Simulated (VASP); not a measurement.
The cell holds one Al (fcc) (100) slab, with vacuum along c, ions free to move until forces fall under 0.03 eV/Å, no reconstruction beyond this cell, dipole correction on.

Input:

```yaml
crystal:
  lattice:
    - [2.85372, 0.00000, 0.00000]
    - [0.00000, 2.85372, 0.00000]
    - [0.00000, 0.00000, 27.05458]
  atoms:
    - { symbol: Al, position: [0.50000, 0.00000, 0.30956] }
    - { symbol: Al, position: [0.00000, 0.50000, 0.38517] }
    - { symbol: Al, position: [0.50000, 0.00000, 0.46166] }
    - { symbol: Al, position: [0.00000, 0.50000, 0.53834] }
    - { symbol: Al, position: [0.50000, 0.00000, 0.61483] }
    - { symbol: Al, position: [0.00000, 0.50000, 0.69044] }
```

Calculation: PBE GGA, VASP's PBE PAW potentials (set 64) (plane waves; VASP). Numerical set-up: 400 eV cut-off, 10×10×1 Γ-centred mesh, first-order Methfessel-Paxton smearing of 0.10 eV, potentials Al.

```yaml
surface_energy: 0.92 J/m²
work_function: 4.19 eV
band gap (on the k-mesh): none (metal, semimetal or under 0.01 eV)
```

Measured: work function 4.31 eV (computed value off by -0.12 eV), as given by Richard Tran et al., Surface Science (2019), arXiv:1902.07811.

The cell is a thin slab with vacuum, built from Al (fcc): (100) face.
